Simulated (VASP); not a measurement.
# CaMg (P-6m2) in VASP: a series of runs, part 2 of 2

VASP 6.6.1. Earlier steps stand in the parts before.

## (3) Single point, BLYP

INCAR

```
SYSTEM = CaMg
AGGAC = 1.0
AGGAX = 1.0
ALDAC = 0.0
ALDAX = 1.0
ALGO = Normal
EDIFF = 1E-7
ENCUT = 520
GGA = B5
ISIF = 2
ISMEAR = 1
LASPH = .True.
LCHARG = .False.
LREAL = .False.
LWAVE = .False.
NBANDS = 13
NELM = 80
PREC = Accurate
SIGMA = 0.1
```

KPOINTS

```
k-points
0
Gamma
  7 7 4
  0 0 0
```

POSCAR

```
CaMg
1.0
    3.6681190000      0.0000000000      0.0000000000
   -1.8340590000      3.1766840000      0.0000000000
    0.0000000000      0.0000000000      5.6222980000
Ca Mg
1 1
Direct
    0.0000000000      0.0000000000      0.5000000000
    0.6666666667      0.3333333333      0.0000000000
```

Potentials or basis: VASP PAW PBE potentials, release 64 (Ca_sv, Mg).

Started as:

```console
cat potpaw_PBE.64/Ca_sv/POTCAR potpaw_PBE.64/Mg/POTCAR > POTCAR
mpirun -np 1 vasp_std > vasp.out
```

OUTCAR:

```text
SYSTEM = CaMg
   EDIFF = 1E-7
   ENCUT = 520
   GGA = B5
   ISIF = 2
   ISMEAR = 1
   LASPH = .True.
   LREAL = .False.
   NELM = 80
   PREC = Accurate

 ion  position               nearest neighbor table
   1  0.000  0.000  0.500-
   2  0.667  0.333  0.000-

  LATTYP: Found a hexagonal cell.
 ALAT       =     3.6681190000
 C/A-ratio  =     1.5327468929

  Lattice vectors:

 A1 = (   3.6681190000,   0.0000000000,   0.0000000000)
 A2 = (  -1.8340590000,   3.1766840000,   0.0000000000)
 A3 = (   0.0000000000,   0.0000000000,   5.6222980000)

Analysis of symmetry for initial positions (statically):
=====================================================================
 Subroutine PRICEL returns:
 Original cell was already a primitive cell.

 Routine SETGRP: Setting up the symmetry group for a
 hexagonal supercell.

 Subroutine GETGRP returns: Found 12 space group operations
 (whereof 12 operations were pure point group operations)
 out of a pool of 24 trial point group operations.

The static configuration has the point symmetry D_3h.

Analysis of symmetry for dynamics (positions and initial velocities):
=====================================================================
 Subroutine PRICEL returns:
 Original cell was already a primitive cell.

 Routine SETGRP: Setting up the symmetry group for a
 hexagonal supercell.

 Subroutine GETGRP returns: Found 12 space group operations
 (whereof 12 operations were pure point group operations)
 out of a pool of 24 trial point group operations.

The dynamic configuration has the point symmetry D_3h.

 Subroutine INISYM returns: Found 12 space group operations
 (whereof 12 operations are pure point group operations),
 and found     1 'primitive' translations

----------------------------------------------------------------------------------------

                                     Primitive cell

  volume of cell :      65.5136

  direct lattice vectors                    reciprocal lattice vectors
     3.668119000  0.000000000  0.000000000     0.272619291  0.157396790  0.000000000
    -1.834059000  3.176684000  0.000000000     0.000000000  0.314793665  0.000000000
     0.000000000  0.000000000  5.622298000     0.000000000  0.000000000  0.177863215

  length of vectors
     3.668119000  3.668118544  5.622298000     0.314793626  0.314793665  0.177863215

  position of ions in fractional coordinates (direct lattice)
     0.000000000  0.000000000  0.500000000
     0.666666667  0.333333333  0.000000000

  ion indices of the primitive-cell ions
   primitive index   ion index
                 1           1
                 2           2

----------------------------------------------------------------------------------------

 KPOINTS: k-points

Automatic generation of k-mesh.
 Grid dimensions read from file:
 generate k-points for:    7    7    4

 Generating k-lattice:

  Cartesian coordinates                     Fractional coordinates (reciprocal lattice)
     0.038945613  0.022485256  0.000000000     0.142857143  0.000000000  0.000000000
     0.000000000  0.044970524  0.000000000     0.000000000  0.142857143  0.000000000
     0.000000000  0.000000000  0.044465804     0.000000000  0.000000000  0.250000000

  Length of vectors
     0.044970518  0.044970524  0.044465804

  Shift w.r.t. Gamma in fractional coordinates (k-lattice)
     0.000000000  0.000000000  0.000000000

 Subroutine IBZKPT returns following result:
 ===========================================

 Found     24 irreducible k-points:

 Following reciprocal coordinates:
            Coordinates               Weight
  0.000000  0.000000  0.000000      1.000000
  0.142857  0.000000  0.000000      6.000000
  0.285714  0.000000  0.000000      6.000000
  0.428571  0.000000  0.000000      6.000000
  0.142857  0.142857  0.000000      6.000000
  0.285714  0.142857  0.000000     12.000000
[... 16 lines left out ...]
  0.428571  0.142857  0.500000      6.000000
  0.285714  0.285714  0.500000      6.000000
   k-points           NKPTS =     24   k-points in BZ     NKDIM =     24   number of bands    NBANDS=     13
   number of dos      NEDOS =    301   number of ions     NIONS =      2
   total plane-waves  NPLWV =  32928
   dimension x,y,z NGX =    28 NGY =   28 NGZ =   42
   dimension x,y,z NGXF=    56 NGYF=   56 NGZF=   84
   ions per type =               1   1
   NGX,Y,Z   is equivalent  to a cutoff of  12.69, 12.69, 12.42 a.u.
   NGXF,Y,Z  is equivalent  to a cutoff of  25.38, 25.38, 24.84 a.u.
 SYSTEM =  CaMg
   PREC   = accura    normal or accurate (medium, high low for compatibility)
   ISTART =      0    job   : 0-new  1-cont  2-samecut
   ICHARG =      2    charge: 1-file 2-atom 10-const
   ISPIN  =      1    spin polarized calculation?
   LNONCOLLINEAR =      F non collinear calculations
   LSORBIT =      F    spin-orbit coupling
   LASPH  =      T    aspherical Exc in radial PAW
   ENCUT  =  520.0 eV  38.22 Ry    6.18 a.u.   6.82  6.82 10.45*2*pi/ulx,y,z
   NELM   =     80;   NELMIN=  2; NELMDL= -5     # of ELM steps
   EDIFF  = 0.1E-06   stopping-criterion for ELM
   LREAL  =      F    real-space projection
   EDIFFG = 0.1E-05   stopping-criterion for IOM
   NSW    =      0    number of steps for IOM
   IBRION =     -1    ionic relax: 0-MD 1-quasi-New 2-CG
   NFREE  =      0    steps in history (QN), initial steepest desc. (CG)
   ISIF   =      2    stress and relaxation
   ISYM   =      2    0-nonsym 1-usesym 2-fastsym
   POTIM  = 0.5000    time-step for ionic-motion
   TEBEG  =    0.0;   TEEND  =   0.0 temperature during run
   PSTRESS=    0.0 pullay stress
   NELECT =      12.0000    total number of electrons
   NUPDOWN=      -1.0000    fix difference up-down
   EMIN   =  10.00;   EMAX   =-10.00  energy-range for DOS
   EFERMI =   0.00;   METHOD = LEGACY
   ISMEAR =     1;   SIGMA  =   0.10  broadening in eV -4-tet -1-fermi 0-gaus
   EFERMI_NEDOS =   21; number of points for ismear=-14 and -15
   IALGO  =     38    algorithm
   IMIX   =      4    mixing-type and parameters
     AMIX     =   0.40;   BMIX     =  1.00
     AMIX_MAG =   1.60;   BMIX_MAG =  1.00
  volume/ion in A,a.u.               =      32.76       221.05
  Fermi-wavevector in a.u.,A,eV,Ry     =   0.929733  1.756940 11.760918  0.864403
  Thomas-Fermi vector in A             =   2.056047
   LORBIT       =      0    0 simple, 1 ext, 2 COOP (PROOUT), +10 PAW based schemes
   GGA     = B5    functional components
   LHFCALC =     F    Hartree Fock is set to
   AEXX    =    0.0000 exact exchange contribution
   IVDW    =     0    specifies the selected vdW correction
   LEPSILON=     F    determine dielectric tensor
   LRPA    =     F    only Hartree local field effects (RPA)
 non-spin polarized calculation
 Methfessel and Paxton  Order N= 1 SIGMA  =   0.10
  energy-cutoff  :      520.00
  volume of cell :       65.51
 maximum number of plane-waves:      1777
 NGX is ok and might be reduce to    28
   NGX = 13   NGY = 13   NGZ = 21

 number of electron      11.9999996 magnetization

 Free energy of the ion-electron system (eV)
  ---------------------------------------------------
  ext. energy  EPLUGINS =         0.00000000
  ---------------------------------------------------
  free energy    TOTEN  =        -1.94647821 eV

  energy without entropy =       -1.94460586  energy(sigma->0) =       -1.94585410

 E-fermi :   2.5718     XC(G=0):  -7.5439

 val. band max:        2.5375849163   @ k =   0.2857   0.2857   0.2500
 cond. band min:       2.5741873951   @ k =   0.2857   0.0000   0.0000
 fundamental gap:      0.0366024788
 Fermi energy:         2.5717624012

 k-point     1 :       0.0000    0.0000    0.0000
  band No.  band energies     occupation
      1     -39.2143      2.00000
      2     -20.3382      2.00000
      3     -20.2402      2.00000
      4     -20.2402      2.00000
      5      -2.5931      2.00000
      6       1.7525      2.00000
      7       2.2552      2.00007
      8       4.9661      0.00000
      9       4.9661      0.00000
     10       6.1732      0.00000
     11       6.1732      0.00000
     12       6.9306      0.00000
     13      11.3620      0.00000
[... 354 lines left out ...]
  band No.  band energies     occupation
      1     -39.1906      2.00000
      2     -20.4036      2.00000
      3     -20.3509      2.00000
      4     -20.3060      2.00000
      5       1.2904      2.00000
      6       2.4329      2.06438
      7       2.9029     -0.00003
      8       3.2758     -0.00000
      9       3.5003     -0.00000
     10       4.8693      0.00000
     11       6.6813      0.00000
     12       7.0778      0.00000
     13       7.2322      0.00000

------------------------ aborting loop because EDIFF is reached ----------------------------------------

  FORCE on cell =-STRESS in cart. coord.  units (eV):
  Direction    XX          YY          ZZ          XY          YZ          ZX
  --------------------------------------------------------------------------------------
  -------------------------------------------------------------------------------------
  Total        0.3957714      0.3957714      0.0774675      0.0000001     -0.0000000     -0.0000000
  in kB        9.6788497      9.6788483      1.8945174      0.0000015     -0.0000000     -0.0000000
  external PRESSURE =       7.0840718 kB  Pullay stress =       0.0000000 kB

 VOLUME and BASIS-vectors are now :
 -----------------------------------------------------------------------------
  energy-cutoff  :      520.00
  volume of cell :       65.51
      direct lattice vectors                 reciprocal lattice vectors
     3.668119000  0.000000000  0.000000000     0.272619291  0.157396790  0.000000000
    -1.834059000  3.176684000  0.000000000     0.000000000  0.314793665  0.000000000
     0.000000000  0.000000000  5.622298000     0.000000000  0.000000000  0.177863215

 POSITION                                       TOTAL-FORCE (eV/Angst)
 -----------------------------------------------------------------------------------
      0.00000      0.00000      2.81115         0.000000     -0.000000      0.000000
      1.83406      1.05889      0.00000        -0.000000      0.000000      0.000000
 -----------------------------------------------------------------------------------
    total drift:                               -0.000000     -0.000000      0.000000

  FREE ENERGIE OF THE ION-ELECTRON SYSTEM (eV)
  ---------------------------------------------------
  free  energy   TOTEN  =        -1.9464782133 eV

  energy  without entropy=       -1.9446058594  energy(sigma->0) =       -1.94585410
```

It took 29 s on 1 thread of AMD EPYC 7R13 (Zen 3), shared host; peak memory 0.15 GiB.

What came out:

```
Free energy            : -1.9465 eV
Pressure               : 0.7 GPa
Band gap on the k mesh : none (metal or under the smearing width)
```

Stress tensor (GPa, compression positive):
```
0.97 0.00 0.00
0.00 0.97 0.00
0.00 0.00 0.19
```

Levels at points of the mesh, in eV from the Fermi level:
| k point | band 4 | band 5 | band 6 | band 7 | band 8 | band 9 |
| --- | --- | --- | --- | --- | --- | --- |
| (0.00, 0.00, 0.00) | -22.81 | -5.16 | -0.82 | -0.32 | 2.39 | 2.39 |
| (0.00, 0.00, 0.50) | -22.81 | -4.28 | -3.35 | 1.45 | 2.42 | 2.42 |

Caveat: the PAW data sets were made with another functional, which shifts forces and pressure a little.

## (4) Single point, PBEsol

INCAR

```
  PREC = Accurate
  ENCUT = 520
  EDIFF = 1E-6
  ISMEAR = 1
  SIGMA = 0.1
  LREAL = F
  LASPH = T
  NELM = 60
  ALGO = Normal
  ISIF = 2
  LWAVE = F
  LCHARG = T
  GGA = PS
  LELF = T
  LVHAR = T
  NBANDS = 13
```

KPOINTS

```
Automatic mesh
0
Gamma
  7 7 4
```

POSCAR is that of step 3.

Started as:

```console
cat potpaw_PBE.64/Ca_sv/POTCAR potpaw_PBE.64/Mg/POTCAR > POTCAR
mpirun -np 1 vasp_std > vasp.out
```

It took 17 s on 1 thread of AMD EPYC 7R13 (Zen 3), shared host; peak memory 0.15 GiB.

The run converged. Its results:

```
Free energy            : -3.7336 eV
Pressure               : -0.6 GPa
Band gap on the k mesh : none (metal or under the smearing width)
```

Stress tensor (GPa, compression positive):
```
-0.60  0.00  0.00
 0.00 -0.60  0.00
 0.00  0.00 -0.69
```

Levels at points of the mesh, in eV from the Fermi level:
```
           k point  band 4  band 5  band 6  band 7  band 8  band 9
(0.00, 0.00, 0.00)  -22.53   -5.18   -0.81   -0.37    2.60    2.60
(0.00, 0.00, 0.50)  -22.53   -4.26   -3.42    1.56    2.63    2.63
```

Caveat: the PAW data sets were made with another functional, which shifts forces and pressure a little.

## (5) The runs side by side

```csv
level,potentials or basis,gap on the mesh (eV),pressure (GPa)
LDA,"VASP PAW LDA potentials, release 64 (Ca_sv, Mg)",none,-1.9
BLYP,"VASP PAW PBE potentials, release 64 (Ca_sv, Mg)",none,0.7
PBEsol,"VASP PAW PBE potentials, release 64 (Ca_sv, Mg)",none,-0.6
```

Alike in all rows: task single point; no spin polarisation; cell as given; k mesh 7 × 7 × 4; cutoff (eV) 520; smearing methfessel-paxton 0.1 eV.

Caveats: the PAW data sets were made with another functional, which shifts forces and pressure a little (some runs).

Absolute energies hang on the potentials; compare differences alone.
